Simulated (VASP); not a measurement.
# BN in VASP: how settings move the PBE single point

Aim: see what changed inputs do to the PBE single point of BN (database structure).

Program: VASP 6.6.1. PAW datasets, plane waves. No spin polarisation (in the reference) and no zero-point or thermal motion.

### 1 Starting point

The cell comes from an earlier relaxation with r2SCAN+rVV10 in another program, then strained, with the atoms relaxed again. Some of the altered inputs switch spin polarisation on.

It is trigonal, R3m (No. 160); conventional cell a = 2.500 Å, c = 9.760 Å, 8.81 Å³ an atom. B has 3 N at 1.44 Å; N has 3 B at 1.44 Å.

As a file:

```
CELL_PARAMETERS angstrom
1.25012 0.72176 3.25333
-1.25012 0.72176 3.25333
0.00000 -1.44352 3.25333
ATOMIC_POSITIONS crystal
B 0.99969 0.99969 0.99969
N 0.33274 0.33274 0.33274
```

### 2 Reference

Contents of INCAR:

```
ENCUT = 520.000000
SIGMA = 0.020000
EDIFF = 1.00e-07
GGA = PE
PREC = Accurate
IBRION = -1
ISIF = 2
ISMEAR = -1
NBANDS = 11
NELM = 120
NSW = 0
LASPH = .TRUE.
LCHARG = .TRUE.
LELF = .TRUE.
LWAVE = .FALSE.
LREAL = .FALSE.
```

Contents of KPOINTS:

```
KPOINTS created by Atomic Simulation Environment
0
Gamma
12 12 12
0 0 0
```

Contents of POSCAR:

```
B  N
 1.0000000000000000
     1.2501241103790561    0.7217594916313509    3.2533303711975869
    -1.2501241103790561    0.7217594916313509    3.2533303711975869
     0.0000000000000000   -1.4435189833120179    3.2533303711866459
 B   N
   1   1
Cartesian
  0.0000000000000001 -0.0000000000493008  9.7569467995754895
  0.0000000000000000 -0.0000000000164097  3.2475874398676758
```

A file KPOINTS_OPT adds named points for the levels; it doesn't enter the self-consistent loop.

Potentials: the recommended PBE PAW datasets, 8 valence electrons.

On the command line:

```console
$ mpirun -np 1 vasp_std
```

The closing lines of the self-consistent loop in OSZICAR:

```text
DAV:  12    -0.175680980238E+02    0.67429E-06   -0.88380E-06  4641   0.198E-02    0.173E-03
DAV:  13    -0.175680981497E+02   -0.12585E-06   -0.34832E-07  4965   0.519E-03    0.582E-04
DAV:  14    -0.175680981628E+02   -0.13184E-07   -0.18323E-08  4340   0.939E-04
   1 F= -.17568098E+02 E0= -.17568098E+02  d E =-.249130E-13
```

Wall time 57 s (1 MPI rank of Intel Xeon Platinum 8488C, shared host); peak memory 0.19 GiB.

Values of the reference: energy (σ→0) -17.5681 eV, pressure 4.73 GPa, gap on the mesh 4.22 eV.

### 3 Variant 1

Contents of INCAR:

```
ENCUT = 520.000000
EDIFF = 1.00e-07
GGA = PE
PREC = Accurate
IBRION = -1
ISIF = 2
NBANDS = 11
NELM = 120
NSW = 0
LASPH = .TRUE.
LCHARG = .FALSE.
LWAVE = .FALSE.
LREAL = .FALSE.
ISMEAR = 1
SIGMA = 0.1
ISPIN = 2
MAGMOM = 2 2
```

KPOINTS is that of step 2.

POSCAR is that of step 2.

On the command line:

```console
$ mpirun -np 1 vasp_std
```

Standard output, without the iteration lines:

```text
POSCAR found type information on POSCAR B N
 POSCAR found :  2 types and       2 ions
 LDA part: xc-table for (Slater+PW92), standard interpolation
 POSCAR, INCAR and KPOINTS ok, starting setup
 FFT: planning ... GRIDC
 FFT: planning ... GRID_SOFT
 FFT: planning ... GRID
 WAVECAR not read
 entering main loop
```

OSZICAR:

```text
N       E                     dE             d eps       ncg     rms          rms(c)
DAV:   1     0.164385978417E+02    0.16439E+02   -0.44176E+03  8415   0.657E+02
DAV:   2    -0.152986469819E+02   -0.31737E+02   -0.30525E+02  9985   0.161E+02
DAV:   3    -0.160506998969E+02   -0.75205E+00   -0.75096E+00 10185   0.228E+01
DAV:   4    -0.160527997112E+02   -0.20998E-02   -0.20998E-02  9185   0.132E+00
DAV:   5    -0.160528078100E+02   -0.80988E-05   -0.80988E-05 10149   0.735E-02    0.160E+01
DAV:   6    -0.175297853989E+02   -0.14770E+01   -0.59799E+00  9559   0.144E+01    0.550E+00
DAV:   7    -0.176090930039E+02   -0.79308E-01   -0.32705E-01  9455   0.468E+00    0.275E+00
DAV:   8    -0.175705160350E+02    0.38577E-01   -0.10218E-01  9431   0.225E+00    0.121E+00
DAV:   9    -0.175688813638E+02    0.16347E-02   -0.26510E-02  9573   0.120E+00    0.429E-01
DAV:  10    -0.175676839989E+02    0.11974E-02   -0.84073E-04  9426   0.313E-01    0.146E-01
DAV:  11    -0.175678086397E+02   -0.12464E-03   -0.50209E-04  9309   0.158E-01    0.568E-02
DAV:  12    -0.175679036912E+02   -0.95051E-04   -0.84617E-05  9354   0.713E-02    0.207E-02
DAV:  13    -0.175679142220E+02   -0.10531E-04   -0.95272E-06  9708   0.232E-02    0.124E-02
DAV:  14    -0.175679181329E+02   -0.39109E-05   -0.39893E-06  9345   0.141E-02    0.469E-03
DAV:  15    -0.175679185422E+02   -0.40924E-06   -0.57484E-07  9624   0.546E-03    0.849E-04
DAV:  16    -0.175679186017E+02   -0.59553E-07   -0.57705E-08  9024   0.187E-03
   1 F= -.17567919E+02 E0= -.17567994E+02  d E =0.226611E-03  mag=     0.0000
```

OUTCAR, selected sections:

```text
k-points           NKPTS =    189   k-points in BZ     NKDIM =    189   number of bands    NBANDS=     11

   NELECT =       8.0000    total number of electrons

   dimension x,y,z NGX =    28 NGY =   28 NGZ =   28
   dimension x,y,z NGXF=    56 NGYF=   56 NGZF=   56

  energy-cutoff  :      520.00
  volume of cell :       17.61
      direct lattice vectors                 reciprocal lattice vectors
     1.250124110  0.721759492  3.253330371     0.399960289  0.230917180  0.102459110
    -1.250124110  0.721759492  3.253330371    -0.399960289  0.230917180  0.102459110
     0.000000000 -1.443518983  3.253330371     0.000000000 -0.461834361  0.102459110

 k-points in reciprocal lattice and weights: KPOINTS created by Atomic Simulation Env
   0.00000000  0.00000000  0.00000000       0.001
   0.08333333  0.00000000  0.00000000       0.003
   0.16666667  0.00000000 -0.00000000       0.003
   0.25000000  0.00000000 -0.00000000       0.003
   0.33333333  0.00000000 -0.00000000       0.003
   0.41666667  0.00000000 -0.00000000       0.003
   0.50000000  0.00000000 -0.00000000       0.002
   0.08333333  0.08333333  0.00000000       0.003
[... 181 more k-points ...]

 E-fermi :   2.5001

 k-point     1 :       0.0000    0.0000    0.0000
  band No.  band energies     occupation
      1     -15.3951      1.00000
      2      -1.5467      1.00000
      3       1.1588      1.00000
      4       1.1588      1.00000
      5       7.8280      0.00000
      6      14.1487      0.00000
      7      14.1487      0.00000
      8      15.6699      0.00000
      9      17.4098      0.00000
     10      28.4769      0.00000
     11      31.2627      0.00000

 k-point     2 :       0.0833    0.0000    0.0000
  band No.  band energies     occupation
      1     -15.2558      1.00000
      2      -1.4037      1.00000
      3       0.5894      1.00000
      4       0.9020      1.00000
      5       8.1161      0.00000
      6      14.0818      0.00000
      7      14.7428      0.00000
      8      15.1904      0.00000
      9      17.8384      0.00000
     10      28.5925      0.00000
     11      29.0661      0.00000

 k-point     3 :       0.1667    0.0000   -0.0000
  band No.  band energies     occupation
      1     -14.8461      1.00000
      2      -1.0078      1.00000
      3      -0.8105      1.00000
      4       0.2760      1.00000
      5       8.8644      0.00000
      6      13.8150      0.00000
      7      14.0619      0.00000
      8      16.3577      0.00000
      9      18.8717      0.00000
     10      25.8535      0.00000
     11      27.8258      0.00000

 k-point     4 :       0.2500    0.0000   -0.0000
  band No.  band energies     occupation
      1     -14.1939      1.00000
      2      -2.6520      1.00000
      3      -0.4499      1.00000
      4      -0.2890      1.00000
      5       9.8415      0.00000
      6      12.2278      0.00000
      7      13.9436      0.00000
      8      18.6455      0.00000
      9      19.9401      0.00000
     10      23.7030      0.00000
     11      26.2006      0.00000

[... the tables of k-points 5 to 189 left out ...]

  Total        0.5909829      0.5909829      0.3792281      0.0000000      0.0000000      0.0000000
  in kB       53.7601491     53.7601491     34.4973701      0.0000000      0.0000000      0.0000000
  external PRESSURE =      47.3392227 kB  Pullay stress =       0.0000000 kB

 POSITION                                       TOTAL-FORCE (eV/Angst)
 -----------------------------------------------------------------------------------
      0.00000     -0.00000      9.75695         0.000000     -0.000000      0.008200
      0.00000     -0.00000      3.24759         0.000000      0.000000     -0.008200
 -----------------------------------------------------------------------------------
    total drift:                               -0.000000     -0.000000      0.000023

  FREE ENERGIE OF THE ION-ELECTRON SYSTEM (eV)
  ---------------------------------------------------
  free  energy   TOTEN  =       -17.5679186017 eV

  energy  without entropy=      -17.5681452129  energy(sigma->0) =      -17.56799414
```

Wall time 1.9 min (1 MPI rank of Intel Xeon Platinum 8488C, shared host); peak memory 0.21 GiB.

Changed: ISMEAR = 1, SIGMA = 0.1, ISPIN = 2, MAGMOM = 2 2. VASP runs to the end. Against the reference the energy moves by +0.1 meV/atom. Methfessel–Paxton smearing doesn't suit an insulator: it can give occupations over two and under zero at the band edges, with a Fermi level inside a band. The run starts with moments and ends with 0.00 μB a cell: no net moment is left.

### 4 Variant 2

Contents of INCAR:

```
ENCUT = 520.000000
EDIFF = 1.00e-07
GGA = PE
PREC = Accurate
IBRION = -1
ISIF = 2
NBANDS = 11
NSW = 0
LASPH = .TRUE.
LCHARG = .FALSE.
LWAVE = .FALSE.
LREAL = .FALSE.
ISMEAR = -5
SIGMA = 0.01
NELM = 85
```

KPOINTS is that of step 2.

POSCAR is that of step 2.

On the command line:

```console
$ mpirun -np 1 vasp_std
```

Printed to the terminal (iteration lines stand in OSZICAR):

```text
POSCAR found type information on POSCAR B N
 POSCAR found :  2 types and       2 ions
 LDA part: xc-table for (Slater+PW92), standard interpolation
 POSCAR, INCAR and KPOINTS ok, starting setup
 FFT: planning ... GRIDC
 FFT: planning ... GRID_SOFT
 FFT: planning ... GRID
 WAVECAR not read
 entering main loop
```

OSZICAR:

```text
N       E                     dE             d eps       ncg     rms          rms(c)
DAV:   1     0.140122229545E+02    0.14012E+02   -0.46816E+03  4190   0.687E+02
DAV:   2    -0.185489016996E+02   -0.32561E+02   -0.31774E+02  4963   0.163E+02
DAV:   3    -0.193446230497E+02   -0.79572E+00   -0.79441E+00  5106   0.234E+01
DAV:   4    -0.193469017128E+02   -0.22787E-02   -0.22786E-02  4571   0.137E+00
DAV:   5    -0.193469102866E+02   -0.85738E-05   -0.85737E-05  5094   0.763E-02    0.799E+00
DAV:   6    -0.177553470805E+02    0.15916E+01   -0.51912E+00  4696   0.127E+01    0.365E+00
DAV:   7    -0.176044708267E+02    0.15088E+00   -0.24256E-01  4929   0.370E+00    0.223E+00
DAV:   8    -0.175674309573E+02    0.37040E-01   -0.11139E-01  5024   0.207E+00    0.260E-01
DAV:   9    -0.175677242191E+02   -0.29326E-03   -0.25713E-03  4596   0.417E-01    0.139E-01
DAV:  10    -0.175680762540E+02   -0.35203E-03   -0.48672E-04  4689   0.161E-01    0.240E-02
DAV:  11    -0.175680986981E+02   -0.22444E-04   -0.46929E-05  4989   0.468E-02    0.206E-02
DAV:  12    -0.175680980238E+02    0.67431E-06   -0.88380E-06  4641   0.198E-02    0.173E-03
DAV:  13    -0.175680981497E+02   -0.12588E-06   -0.34832E-07  4965   0.519E-03    0.582E-04
DAV:  14    -0.175680981628E+02   -0.13160E-07   -0.18323E-08  4340   0.939E-04
   1 F= -.17568098E+02 E0= -.17568098E+02  d E =0.000000E+00
```

Parts of OUTCAR:

```text
k-points           NKPTS =    189   k-points in BZ     NKDIM =    189   number of bands    NBANDS=     11

   NELECT =       8.0000    total number of electrons

   dimension x,y,z NGX =    28 NGY =   28 NGZ =   28
   dimension x,y,z NGXF=    56 NGYF=   56 NGZF=   56

  energy-cutoff  :      520.00
  volume of cell :       17.61
      direct lattice vectors                 reciprocal lattice vectors
     1.250124110  0.721759492  3.253330371     0.399960289  0.230917180  0.102459110
    -1.250124110  0.721759492  3.253330371    -0.399960289  0.230917180  0.102459110
     0.000000000 -1.443518983  3.253330371     0.000000000 -0.461834361  0.102459110

 k-points in reciprocal lattice and weights: KPOINTS created by Atomic Simulation Env
   0.00000000  0.00000000  0.00000000       0.001
   0.08333333  0.00000000  0.00000000       0.003
   0.16666667  0.00000000 -0.00000000       0.003
   0.25000000  0.00000000 -0.00000000       0.003
   0.33333333  0.00000000 -0.00000000       0.003
   0.41666667  0.00000000 -0.00000000       0.003
   0.50000000  0.00000000 -0.00000000       0.002
   0.08333333  0.08333333  0.00000000       0.003
[... 181 more k-points ...]

 E-fermi :   2.5025

 k-point     1 :       0.0000    0.0000    0.0000
  band No.  band energies     occupation
      1     -15.3951      2.00000
      2      -1.5467      2.00000
      3       1.1588      2.00000
      4       1.1588      2.00000
      5       7.8281      0.00000
      6      14.1487      0.00000
      7      14.1487      0.00000
      8      15.6699      0.00000
      9      17.4098      0.00000
     10      28.4769      0.00000
     11      31.2638      0.00000

 k-point     2 :       0.0833    0.0000    0.0000
  band No.  band energies     occupation
      1     -15.2558      2.00000
      2      -1.4037      2.00000
      3       0.5894      2.00000
      4       0.9020      2.00000
      5       8.1162      0.00000
      6      14.0818      0.00000
      7      14.7428      0.00000
      8      15.1903      0.00000
      9      17.8384      0.00000
     10      28.5926      0.00000
     11      29.0661      0.00000

 k-point     3 :       0.1667    0.0000   -0.0000
  band No.  band energies     occupation
      1     -14.8461      2.00000
      2      -1.0078      2.00000
      3      -0.8105      2.00000
      4       0.2760      2.00000
      5       8.8645      0.00000
      6      13.8150      0.00000
      7      14.0619      0.00000
      8      16.3577      0.00000
      9      18.8717      0.00000
     10      25.8536      0.00000
     11      27.8258      0.00000

 k-point     4 :       0.2500    0.0000   -0.0000
  band No.  band energies     occupation
      1     -14.1939      2.00000
      2      -2.6520      2.00000
      3      -0.4498      2.00000
      4      -0.2890      2.00000
      5       9.8416      0.00000
      6      12.2277      0.00000
      7      13.9436      0.00000
      8      18.6455      0.00000
      9      19.9401      0.00000
     10      23.7031      0.00000
     11      26.2006      0.00000

[... the tables of k-points 5 to 189 left out ...]

  Total        0.5913383      0.5913383      0.3787509      0.0000000      0.0000000      0.0000000
  in kB       53.7924731     53.7924731     34.4539604      0.0000000      0.0000000      0.0000000
  external PRESSURE =      47.3463022 kB  Pullay stress =       0.0000000 kB

 POSITION                                       TOTAL-FORCE (eV/Angst)
 -----------------------------------------------------------------------------------
      0.00000     -0.00000      9.75695         0.000000     -0.000000      0.008259
      0.00000     -0.00000      3.24759         0.000000      0.000000     -0.008259
 -----------------------------------------------------------------------------------
    total drift:                               -0.000000     -0.000000      0.000018

  FREE ENERGIE OF THE ION-ELECTRON SYSTEM (eV)
  ---------------------------------------------------
  free  energy   TOTEN  =       -17.5680981628 eV

  energy  without entropy=      -17.5680981628  energy(sigma->0) =      -17.56809816
```

Wall time 58 s (1 MPI rank of Intel Xeon Platinum 8488C, shared host); peak memory 0.18 GiB.

Changed: ISMEAR = -5, SIGMA = 0.01, NELM = 85. The run ends normally. Against the reference the energy moves by less than 0.1 meV/atom.

### 5 Variant 3

Contents of INCAR:

```
ENCUT = 520.000000
SIGMA = 0.020000
PREC = Accurate
IBRION = -1
ISIF = 2
ISMEAR = -1
NBANDS = 11
NSW = 0
LASPH = .TRUE.
LCHARG = .FALSE.
LWAVE = .FALSE.
LREAL = .FALSE.
EDIFF = 1e-06
METAGGA = MS2
NELM = 91
```

KPOINTS is that of step 2.

POSCAR is that of step 2.

On the command line:

```console
$ mpirun -np 1 vasp_std
```

Standard output, without the iteration lines:

```text
POSCAR found type information on POSCAR B N
 POSCAR found :  2 types and       2 ions
 -----------------------------------------------------------------------------
|                                                                             |
|                                                                             |
|     You enforced a specific xc type in the INCAR file but a different       |
|     I HOPE YOU KNOW WHAT YOU ARE DOING!                                     |
|                                                                             |
 -----------------------------------------------------------------------------

 LDA part: xc-table for (None), standard interpolation
 POSCAR, INCAR and KPOINTS ok, starting setup
 FFT: planning ... GRIDC
 FFT: planning ... GRID_SOFT
 FFT: planning ... GRID
 WAVECAR not read
 entering main loop
```

OSZICAR:

```text
N       E                     dE             d eps       ncg     rms          rms(c)
DAV:   1    -0.172846538949E+01   -0.17285E+01   -0.45394E+03  4190   0.662E+02
DAV:   2    -0.329699429088E+02   -0.31241E+02   -0.30313E+02  4996   0.158E+02
DAV:   3    -0.337016370279E+02   -0.73169E+00   -0.73056E+00  5111   0.222E+01
DAV:   4    -0.337036977581E+02   -0.20607E-02   -0.20607E-02  4640   0.126E+00
DAV:   5    -0.337037052910E+02   -0.75330E-05   -0.75329E-05  5079   0.671E-02    0.787E+00
DAV:   6    -0.210112708768E+02    0.12692E+02   -0.62144E+00  4224   0.156E+01    0.394E+00
DAV:   7    -0.212200761859E+02   -0.20881E+00   -0.39395E-01  4895   0.520E+00    0.254E+00
DAV:   8    -0.212441703790E+02   -0.24094E-01   -0.12416E-01  4902   0.271E+00    0.390E-01
DAV:   9    -0.212464802223E+02   -0.23098E-02   -0.47201E-03  4527   0.514E-01    0.165E-01
DAV:  10    -0.212472598201E+02   -0.77960E-03   -0.75357E-04  4632   0.245E-01    0.312E-02
DAV:  11    -0.212473106892E+02   -0.50869E-04   -0.11913E-04  4656   0.872E-02    0.244E-02
DAV:  12    -0.212473149829E+02   -0.42937E-05   -0.10690E-05  4905   0.246E-02    0.327E-03
DAV:  13    -0.212473147260E+02    0.25692E-06   -0.68118E-07  2661   0.583E-03
   1 F= -.21247315E+02 E0= -.21247315E+02  d E =-.126733E-11
```

OUTCAR, selected sections:

```text
k-points           NKPTS =    189   k-points in BZ     NKDIM =    189   number of bands    NBANDS=     11

   NELECT =       8.0000    total number of electrons

   dimension x,y,z NGX =    28 NGY =   28 NGZ =   28
   dimension x,y,z NGXF=    56 NGYF=   56 NGZF=   56

  energy-cutoff  :      520.00
  volume of cell :       17.61
      direct lattice vectors                 reciprocal lattice vectors
     1.250124110  0.721759492  3.253330371     0.399960289  0.230917180  0.102459110
    -1.250124110  0.721759492  3.253330371    -0.399960289  0.230917180  0.102459110
     0.000000000 -1.443518983  3.253330371     0.000000000 -0.461834361  0.102459110

 k-points in reciprocal lattice and weights: KPOINTS created by Atomic Simulation Env
   0.00000000  0.00000000  0.00000000       0.001
   0.08333333  0.00000000  0.00000000       0.003
   0.16666667  0.00000000 -0.00000000       0.003
   0.25000000  0.00000000 -0.00000000       0.003
   0.33333333  0.00000000 -0.00000000       0.003
   0.41666667  0.00000000 -0.00000000       0.003
   0.50000000  0.00000000 -0.00000000       0.002
   0.08333333  0.08333333  0.00000000       0.003
[... 181 more k-points ...]

 E-fermi :   2.7506

 k-point     1 :       0.0000    0.0000    0.0000
  band No.  band energies     occupation
      1     -16.5996      2.00000
      2      -1.7592      2.00000
      3       0.7953      2.00000
      4       0.7953      2.00000
      5       7.8116      0.00000
      6      15.0241      0.00000
      7      15.0241      0.00000
      8      16.5325      0.00000
      9      18.1984      0.00000
     10      28.8818      0.00000
     11      31.6278      0.00000

 k-point     2 :       0.0833    0.0000    0.0000
  band No.  band energies     occupation
      1     -16.4584      2.00000
      2      -1.6119      2.00000
      3       0.2156      2.00000
      4       0.5425      2.00000
      5       8.1063      0.00000
      6      14.8976      0.00000
      7      15.6349      0.00000
      8      16.0074      0.00000
      9      18.6751      0.00000
     10      28.9776      0.00000
     11      29.5195      0.00000

 k-point     3 :       0.1667    0.0000   -0.0000
  band No.  band energies     occupation
      1     -16.0440      2.00000
      2      -1.2910      2.00000
      3      -1.1287      2.00000
      4      -0.0796      2.00000
      5       8.8802      0.00000
      6      14.4876      0.00000
      7      14.7988      0.00000
      8      17.3070      0.00000
      9      19.7809      0.00000
     10      26.2037      0.00000
     11      28.3426      0.00000

 k-point     4 :       0.2500    0.0000   -0.0000
  band No.  band energies     occupation
      1     -15.3881      2.00000
      2      -3.1003      2.00000
      3      -0.8081      2.00000
      4      -0.4662      2.00000
      5       9.9221      0.00000
      6      12.7779      0.00000
      7      14.5501      0.00000
      8      19.7007      0.00000
      9      20.8082      0.00000
     10      24.1337      0.00000
     11      26.6793      0.00000

[... the tables of k-points 5 to 189 left out ...]

  Total        0.0054228      0.0054228      0.1168868      0.0000000     -0.0000000     -0.0000000
  in kB        0.4932979      0.4932979     10.6328823      0.0000000     -0.0000000     -0.0000000
  external PRESSURE =       3.8731593 kB  Pullay stress =       0.0000000 kB

 POSITION                                       TOTAL-FORCE (eV/Angst)
 -----------------------------------------------------------------------------------
      0.00000     -0.00000      9.75695         0.000000     -0.000000      0.005030
      0.00000     -0.00000      3.24759         0.000000      0.000000     -0.005030
 -----------------------------------------------------------------------------------
    total drift:                               -0.000000     -0.000000      0.000012

  FREE ENERGIE OF THE ION-ELECTRON SYSTEM (eV)
  ---------------------------------------------------
  free  energy   TOTEN  =       -21.2473147260 eV

  energy  without entropy=      -21.2473147260  energy(sigma->0) =      -21.24731473
```

Run time: 3 min. Hardware: 1 MPI rank of Intel Xeon Platinum 8488C, shared host; peak memory 0.18 GiB.

Changed: EDIFF = 1e-06, METAGGA = MS2, NELM = 91. The run ends normally. Its total energy is on another scale than the reference's; the pressure goes from 4.7 to 0.4 GPa, the gap on the mesh goes from 4.22 to 4.59 eV. The functional is now MS2, on datasets made with PBE.

(Continued in part 2 of 2.)
